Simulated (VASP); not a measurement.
## GaP: energy above the lowest point, PBE against volume, fitted and tested on a withheld row

System: GaP, 1 Ga and 1 P in the cell, space group F-43m. From the study “RPA total energies of GaP”.

Method: exact exchange and RPA correlation on PBE orbitals, beside r2SCAN, beside HSE06; plane waves and PAW (VASP 6.6.1). Exact exchange and correlation are taken on one coarse mesh and aren't self-consistent; the correlation energy is extrapolated in the response cutoff by the program, which at the first volume adds -998 meV an atom to the value at the highest cutoff and varies with the volume; a small fit error says nothing about that part. NBANDS follows the largest plane-wave count of any k point, which rises in steps with the volume.

Results; the value marked ? is withheld:

```tsv
volume (Å³/atom)	energy above the lowest point, PBE (meV/atom)
19.026	47.80
19.633	?
20.24	5.35
20.848	0.00
21.455	3.35
```

Choose a law, fit it, and give the withheld energy above the lowest point, PBE (volume = 19.633 Å³/atom).

**Law.** Energy against volume follows the Birch–Murnaghan form, which is a polynomial in the Eulerian strain: second order (which fixes B′ at 4), a parabola in t = (V/20.24)^(−2/3) − 1. In symbols, E = c0 + c1 t + c2 t², with energy above the lowest point, PBE in meV/atom.

**Fit.** Least squares on 4 rows gives c0 = 5.3505, c1 = 506.699 and c2 = 11916.

```tsv
volume (Å³/atom)	t	computed	fit	computed − fit
19.026	0.042098	47.80	47.800	0.000
20.24	0	5.35	5.351	-0.001
20.848	-0.019538	0.00	-0.001	0.001
21.455	-0.038119	3.35	3.350	0.000
```

The slope vanishes at t = -0.02126, so the minimum lies at V = 20.24 × (1 + t)^(−3/2) = 20.9 Å³/atom. There B = V d²E/dV² = (4/9)(1 + t)² (d²E/dt²) / V = 77.8 GPa.

**Prediction.** At volume = 19.633 Å³/atom, t = 0.020507, so the law predicts 20.752 meV/atom. The computed value is 20.61 meV/atom, 0.142 below the prediction. The row lies between fitted rows, so this is an interpolation.

Wall times in the study that this comes from, which may hold more runs than are used here (VASP, PBE, GaP, 2 atoms, k-mesh 6×6×6, cutoff 550 eV), all on 8 MPI ranks of Intel Xeon 6975P-C (Granite Rapids), shared host:

| run | bands | screening cutoff | runs | wall time |
| --- | --- | --- | --- | --- |
| SCF | – | – | 10 | 2.6 to 4.2 s each |
| empty bands | – | – | 5 | 14 to 20 s each |
| ALGO = ACFDT | 1136 | 200 eV | 1 | 23 min |
| ALGO = ACFDT | 1160 | 200 eV | 1 | 19 min |
| ALGO = ACFDT | 1240 | 200 eV | 2 | 24 to 26 min each |
| ALGO = ACFDT | 1272 | 200 eV | 1 | 21 min |

Each time is that of one step. Some steps read the files of earlier runs, which need not all be listed here.

[Lines on the potential files, build, host, timing and source positions are cut from VASP's logs without a mark.]

[Logs are printed without paths, hosts, clocks, repeated set-up lines and the standing remarks that a program may print on its own settings, such as how far it seeks lower states.]

[Hosts, paths, dates, database ids (printed as entryN), source tags and the programs' standing remarks are cut or masked in the printed files.]

[Pressures printed for these runs are not shown converged in the cutoff: they can be off by several GPa and have the wrong sign.]
